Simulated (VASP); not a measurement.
A run of VASP 6.6.1:

The input INCAR:

```
SYSTEM = Ca8Cl8F7
ALGO = Fast ; EDIFF = 1E-6
ENCUT = 520 ; GGA = PE
ISIF = 2 ; ISMEAR = 0
LASPH = .TRUE. ; LCHARG = .FALSE.
LREAL = Auto ; LWAVE = .FALSE.
NBANDS = 110 ; NELM = 60
PREC = Accurate ; SIGMA = 0.1
```

File KPOINTS:

```
k-points
0
G
  2 2 2
  0 0 0
```

File POSCAR:

```
Ca8Cl8F7
1.0
    7.8919660000      0.0000000000      0.0000000000
    0.0000000000      7.8919660000      0.0000000000
    0.0000000000      0.0000000000      6.9090170000
Ca Cl F
8 8 7
Direct
    0.1209379260      0.1228507573      0.1997088732
    0.3767075276      0.3786220062      0.8001543490
    0.1266893446      0.6251913655      0.1857380001
    0.3646362643      0.8702586909      0.7864225837
    0.6293004810      0.1349159386      0.2134367306
    0.8743645120      0.3728560159      0.8141250774
    0.6202900519      0.6210870650      0.1993063557
    0.8784776822      0.8792536613      0.8005538270
    0.1251475234      0.1251975743      0.6457438157
    0.3743603305      0.3743994842      0.3541168013
    0.1180348471      0.6195766682      0.6494675002
    0.3682225696      0.8677479097      0.3624266665
    0.6318020123      0.1313163285      0.6374445163
    0.8799736339      0.3815179893      0.3504006431
    0.6297978222      0.6281666697      0.6497562533
    0.8713883207      0.8697505793      0.3501033504
    0.5639057492     -0.0643678647     -0.0000552901
    0.1264968704      0.3730514044     -0.0000660007
    0.3790164580      0.6246612061     -0.0014827001
    0.1266818686      0.8755313948     -0.0032237582
    0.8748870687      0.1205306764      0.0013488171
    0.6240257497      0.3728746424      0.0030836514
    0.8659217488      0.6336307075     -0.0000693297
```

Potentials or basis: VASP PAW PBE potentials, release 64 (Ca_sv, Cl, F).

Run with:

```bash
$ cat potpaw_PBE.64/Ca_sv/POTCAR potpaw_PBE.64/Cl/POTCAR potpaw_PBE.64/F/POTCAR > POTCAR
$ mpirun -np 1 vasp_std > vasp.out
```

Hardware: 1 thread of Intel(R) Xeon(R) Platinum 8259CL CPU @ 2.50GHz (Skylake/Cascade Lake), on a shared host.

Problem. Estimate the wall time of this run.

Solution. Wall time 21 min on 1 thread of Intel(R) Xeon(R) Platinum 8259CL CPU @ 2.50GHz (Skylake/Cascade Lake), on a shared host, peak memory 0.59 GiB. Counts: scf iterations 25, k points 8.
